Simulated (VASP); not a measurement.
# A VASP study of PrSc (rSCAN): structure first, properties next, part 3 of 5

What structure does PrSc take at this level, and what are its properties? The cell is invented: it takes the structure of a Materials Project entry for PrIn (space group 221 there), with some of its atoms replaced by other elements, volume scaled by an estimate. It may not be a known or stable phase.

VASP 6.6.1, plane waves and PAW; the level of theory is named at each step.

Still holding for the runs below: The cell holds one magnetic atom, so no antiferromagnetic order fits into it. The k-mesh is coarse for a metal. Without U or exact exchange the f electrons of Pr come out too delocalised, which can shrink the cell and pin f bands at the Fermi level.

So far, moment of the cell, from the last line of the log (μB): step 2 (rough relaxation of the start cell) 2.28; step 3 (full relaxation (rSCAN)) 2.29. The relaxed cell has a = 3.915 Å (conventional setting).

**4. Density, ELF and potential (rSCAN)**

Level of this step: rSCAN, spin-polarised from a ferromagnetic start (one magnetic atom a cell); plane waves and PAW (Pr, Sc_sv); invented cell (VASP).

The relaxed cell gets a fresh self-consistent run, on a basis set for its own volume, to fix the density and to check the remaining stress.

File INCAR:

```
SYSTEM = PrSc
PREC = Accurate
ENCUT = 440
EDIFF = 1E-06
NELM = 100
ISMEAR = 0
SIGMA = 0.05
LREAL = .FALSE.
ALGO = Normal
METAGGA = RSCAN
LASPH = .TRUE.
NBANDS = 19
ISPIN = 2
MAGMOM = 2 0
LMAXMIX = 6
LORBIT = 11
LWAVE = .FALSE.
LCHARG = .TRUE.
ISIF = 2
LELF = .TRUE.
LVHAR = .TRUE.
```

File POSCAR:

```
PrSc
1.0
    3.9152166878      0.0000000000      0.0000000000
    0.0000000000      3.9152166878      0.0000000000
    0.0000000000      0.0000000000      3.9152166878
Pr Sc
1 1
Direct
    0.5000000000      0.5000000000      0.5000000000
    0.0000000000      0.0000000000      0.0000000000
```

File KPOINTS:

```
Automatic mesh
0
Gamma
5 5 5
0 0 0
```

PAW data sets: Pr and Sc_sv (PBE family, release 64).

Launch:

```bash
> mpirun -np 1 vasp_std
```

The log of the run:

```text
[... set-up lines as in an earlier step ...]
 entering main loop
       N       E                     dE             d eps       ncg     rms          rms(c)
DAV:   1     0.187538565281E+03    0.18754E+03   -0.92325E+03   832   0.191E+03
DAV:   2    -0.472594603402E+02   -0.23480E+03   -0.22960E+03  1062   0.497E+02
DAV:   3    -0.770986110567E+02   -0.29839E+02   -0.28645E+02  1206   0.166E+02
DAV:   4    -0.802213402574E+02   -0.31227E+01   -0.28198E+01  1486   0.482E+01
DAV:   5    -0.805583109176E+02   -0.33697E+00   -0.33022E+00  1192   0.110E+01    0.337E+01
DAV:   6    -0.102432458072E+03   -0.21874E+02   -0.41065E+02  1113   0.903E+01    0.763E+01
DAV:   7    -0.696824881246E+02    0.32750E+02   -0.85819E+01  1304   0.801E+01    0.300E+01
DAV:   8    -0.705736710862E+02   -0.89118E+00   -0.43206E+00  1316   0.184E+01    0.649E+00
DAV:   9    -0.711661018052E+02   -0.59243E+00   -0.23640E+00  1381   0.127E+01    0.747E+00
DAV:  10    -0.710973737623E+02    0.68728E-01   -0.49503E-01  1418   0.814E+00    0.393E+00
DAV:  11    -0.713102022935E+02   -0.21283E+00   -0.17159E+00  1306   0.108E+01    0.719E+00
DAV:  12    -0.711746976291E+02    0.13550E+00   -0.66826E-01  1393   0.587E+00    0.162E+00
DAV:  13    -0.711925792024E+02   -0.17882E-01   -0.87215E-02  1416   0.183E+00    0.176E+00
DAV:  14    -0.712028587449E+02   -0.10280E-01   -0.43308E-02  1343   0.233E+00    0.396E-01
DAV:  15    -0.712036759976E+02   -0.81725E-03   -0.53906E-03  1365   0.691E-01    0.346E-01
DAV:  16    -0.712038976790E+02   -0.22168E-03   -0.13679E-03  1255   0.249E-01    0.154E-01
DAV:  17    -0.712039243906E+02   -0.26712E-04   -0.28615E-04  1408   0.167E-01    0.908E-02
DAV:  18    -0.712040490873E+02   -0.12470E-03   -0.17830E-04  1472   0.115E-01    0.755E-02
DAV:  19    -0.712040336818E+02    0.15405E-04   -0.60577E-05  1360   0.649E-02    0.406E-02
DAV:  20    -0.712040406614E+02   -0.69795E-05   -0.29252E-06   920   0.186E-02    0.176E-02
DAV:  21    -0.712040435711E+02   -0.29098E-05   -0.68748E-06  1000   0.252E-02    0.111E-02
DAV:  22    -0.712040406514E+02    0.29197E-05   -0.78872E-07   728   0.162E-02    0.741E-03
DAV:  23    -0.712040375141E+02    0.31373E-05   -0.57862E-07   776   0.102E-02    0.253E-03
DAV:  24    -0.712040377056E+02   -0.19143E-06   -0.98978E-08   680   0.769E-03
   1 F= -.71204038E+02 E0= -.71199798E+02  d E =-.847925E-02  mag=     2.2910
```

It took 3.2 min on 1 MPI rank of AMD EPYC 7R43, shared host; peak memory 0.16 GiB.

Parts of OUTCAR (step 4):

```text
  LATTYP: Found a simple cubic cell.
 ALAT       =     3.9152166878

The static configuration has the point symmetry O_h .

 Found     10 irreducible k-points:

   ENCUT  =  440.0 eV  32.34 Ry    5.69 a.u.   6.70  6.70  6.70*2*pi/ulx,y,z

   NELECT =      24.0000    total number of electrons

 E-fermi :   5.0029

 spin component 1
 k-point     1 :       0.0000    0.0000    0.0000
  band No.  band energies     occupation
    ...
     10       3.4447      1.00000
     11       3.4448      1.00000
     12       4.8215      1.00000
     13       4.8250      1.00000
     14       4.8250      1.00000
     15       6.5976      0.00000
     16       6.6691      0.00000
     17       6.6784      0.00000
     18       6.6793      0.00000
     19       6.6817      0.00000

 k-point     2 :       0.2000    0.0000    0.0000
  band No.  band energies     occupation
    ...
     10       3.6999      1.00000
     11       3.8164      1.00000
     12       4.8213      1.00000
     13       4.8248      1.00000
     14       4.8714      0.99990
     15       6.4516      0.00000
     16       6.4518      0.00000
     17       6.5778      0.00000
     18       6.6422      0.00000
     19       6.7880      0.00000

 k-point     3 :       0.4000    0.0000    0.0000
  band No.  band energies     occupation
    ...
      9       2.4488      1.00000
     10       3.9435      1.00000
     11       4.1882      1.00000
     12       4.8398      1.00000
     13       4.8432      1.00000
     14       5.2030      0.00000
     15       6.3378      0.00000
     16       6.3383      0.00000
     17       6.4661      0.00000
     18       6.5083      0.00000
    ...

 k-point     4 :       0.2000    0.2000    0.0000
  band No.  band energies     occupation
    ...
     10       3.8431      1.00000
     11       4.1617      1.00000
     12       4.8226      1.00000
     13       4.8624      0.99996
     14       4.9144      0.99388
     15       6.1468      0.00000
     16       6.3037      0.00000
     17       6.4423      0.00000
     18       6.6294      0.00000
     19       6.6737      0.00000

  Total       -0.0116441     -0.0116441     -0.0116441     -0.0000000      0.0000000     -0.0000000
  in kB       -0.3108497     -0.3108497     -0.3108497     -0.0000000      0.0000000     -0.0000000
  external PRESSURE =      -0.3108497 kB  Pullay stress =       0.0000000 kB

  energy-cutoff  :      440.00
  volume of cell :       60.02
      direct lattice vectors                 reciprocal lattice vectors
     3.915216688  0.000000000  0.000000000     0.255413705  0.000000000  0.000000000
     0.000000000  3.915216688  0.000000000     0.000000000  0.255413705  0.000000000
     0.000000000  0.000000000  3.915216688     0.000000000  0.000000000  0.255413705

 POSITION                                       TOTAL-FORCE (eV/Angst)
 -----------------------------------------------------------------------------------
      1.95761      1.95761      1.95761         0.000000      0.000000      0.000000
      0.00000      0.00000      0.00000         0.000000      0.000000      0.000000
 -----------------------------------------------------------------------------------
    total drift:                                0.000000      0.000000      0.000000

  FREE ENERGIE OF THE ION-ELECTRON SYSTEM (eV)
  ---------------------------------------------------
  free  energy   TOTEN  =       -71.2040377056 eV

  energy  without entropy=      -71.1955584513  energy(sigma->0) =      -71.19979808

 total charge
# of ion       s       p       d       f       tot
--------------------------------------------------
    1        2.009   5.315   0.544   2.223  10.091
    2        2.276   6.086   0.947   0.000   9.310
--------------------------------------------------
tot          4.285  11.402   1.491   2.223  19.401

 magnetization (x)
# of ion       s       p       d       f       tot
--------------------------------------------------
    1       -0.022  -0.085   0.042   2.178   2.112
    2       -0.005  -0.004  -0.077   0.000  -0.086
--------------------------------------------------
tot         -0.028  -0.088  -0.035   2.178   2.026

[... 4 parts as in an earlier step ...]

[... 10 further parts left out ...]
```

With spin, VASP writes an ELF for each channel.

Numbers from this step:

```yaml
scf_cycles: 24
free_energy_toten: -71.2040 eV
energy_at_zero_smearing: -71.1998 eV
pressure: -0.03108 GPa
```

Valence electrons inside each PAW sphere by angular momentum. Sphere charges, by row:

| atom | s (e) | p (e) | d (e) | f (e) | tot (e) |
| --- | --- | --- | --- | --- | --- |
| Pr1 | 2.009 | 5.315 | 0.544 | 2.223 | 10.09 |
| Sc2 | 2.276 | 6.086 | 0.947 | 0 | 9.31 |

Spin density in the ac plane at fractional y = 0.000, with atoms of Sc within 0.2 Å of it.

Values in e/Å³, 14 rows by 14 columns, each cell a mean:
```
-0.052 -0.034 -0.035 -0.025 -0.015 -0.010 -0.008 -0.007 -0.009 -0.011 -0.017 -0.029 -0.034 -0.037
-0.061 -0.023 -0.005 -0.007 -0.007 -0.006 -0.005 -0.004 -0.005 -0.006 -0.007 -0.007 -0.006 -0.034
-0.046 -0.022 -0.003  0.000 -0.001 -0.001 -0.001 -0.001 -0.001 -0.001 -0.001 -0.001 -0.007 -0.029
-0.022 -0.014 -0.004  0.000  0.002  0.002  0.002  0.002  0.002  0.002  0.001 -0.001 -0.007 -0.017
-0.014 -0.010 -0.004  0.000  0.002  0.003  0.002  0.002  0.002  0.003  0.002 -0.001 -0.006 -0.011
-0.010 -0.008 -0.004  0.000  0.002  0.002  0.001  0.000  0.001  0.002  0.002 -0.001 -0.005 -0.009
-0.009 -0.007 -0.003  0.000  0.002  0.001  0.000 -0.001  0.000  0.002  0.002 -0.001 -0.004 -0.007
-0.009 -0.007 -0.003  0.000  0.002  0.002  0.001  0.000  0.001  0.002  0.002 -0.001 -0.005 -0.008
-0.012 -0.009 -0.004  0.000  0.002  0.002  0.002  0.001  0.002  0.003  0.002 -0.001 -0.006 -0.010
-0.019 -0.013 -0.004  0.000  0.002  0.002  0.002  0.002  0.002  0.002  0.002 -0.001 -0.007 -0.015
-0.037 -0.020 -0.004  0.000  0.000  0.000  0.000  0.000  0.000  0.000  0.000  0.000 -0.007 -0.025
-0.061 -0.024 -0.002 -0.004 -0.004 -0.004 -0.003 -0.003 -0.004 -0.004 -0.004 -0.003 -0.005 -0.035
-0.053 -0.028 -0.024 -0.020 -0.013 -0.009 -0.007 -0.007 -0.008 -0.010 -0.014 -0.022 -0.023 -0.034
-0.055 -0.053 -0.061 -0.037 -0.019 -0.012 -0.009 -0.009 -0.010 -0.014 -0.022 -0.046 -0.061 -0.052
```
Columns run along a (3.9 Å), rows up along c (3.9 Å). Atoms in or near the plane, at fractional coordinates: Sc at (0.00, 0.00).

Valence density in the ac plane at fractional y = 0.000, with atoms of Sc within 0.2 Å of it. It is the smooth field of the valence electrons, not physical close to the nuclei.

Ten steps, logarithmic in the rise over the least value, from '_' (0.08 × 1e0 e/Å³) to '@' (9.40 × 1e0 e/Å³), each cell a mean:
```
@@%%##==..________..::++##@@
%%##++::..__________..--**##
++==--..______________..--++
::::..__________________..::
....______________________..
____________________________
____________________________
____________________________
____________________________
::....__________________....
==--::..______________..::==
##**==::..__________..--++##
@@%%**--..________..::==##%%
@@@@##==::________..::++%%@@
```
Columns run along a (3.9 Å), rows up along c (3.9 Å). Atoms in or near the plane, at fractional coordinates: Sc at (0.00, 0.00).

Electrostatic potential energy in the ac plane at fractional y = 0.000, with atoms of Sc within 0.2 Å of it. With pseudopotentials it is smooth inside the atoms' cores, unlike the true potential.

Ten even steps from '0' (-30 eV) to '9' (3 eV), each cell a mean:
```
00257999987410
11368999997521
34578999998754
67789999999877
88999999999998
99999999999999
99999999999999
99999999999999
99999999999999
77889999999887
45678999998765
12468999997532
00257999987410
00147999986310
```
Columns run along a (3.9 Å; values clipped at the 3rd and 97th percentile), rows up along c (3.9 Å). Atoms in or near the plane, at fractional coordinates: Sc at (0.00, 0.00).

In this run the pressure is -0.03 GPa, small enough to go on.

(Continued in part 4 of 5.)

[Lines on the potential files, build, host, timing and source positions are cut from VASP's logs without a mark.]

[Logs are printed without paths, hosts, clocks, repeated set-up lines and the standing remarks that a program may print on its own settings, such as how far it seeks lower states.]

[Hosts, paths, dates, database ids (printed as entryN), source tags and the programs' standing remarks are cut or masked in the printed files.]

[A measured line is paired with the nearest computed mode of its activity, which favours agreement.]

[In band tables of VASP the shares of atoms and orbitals are scaled to a sum of 1 inside the atoms' spheres.]
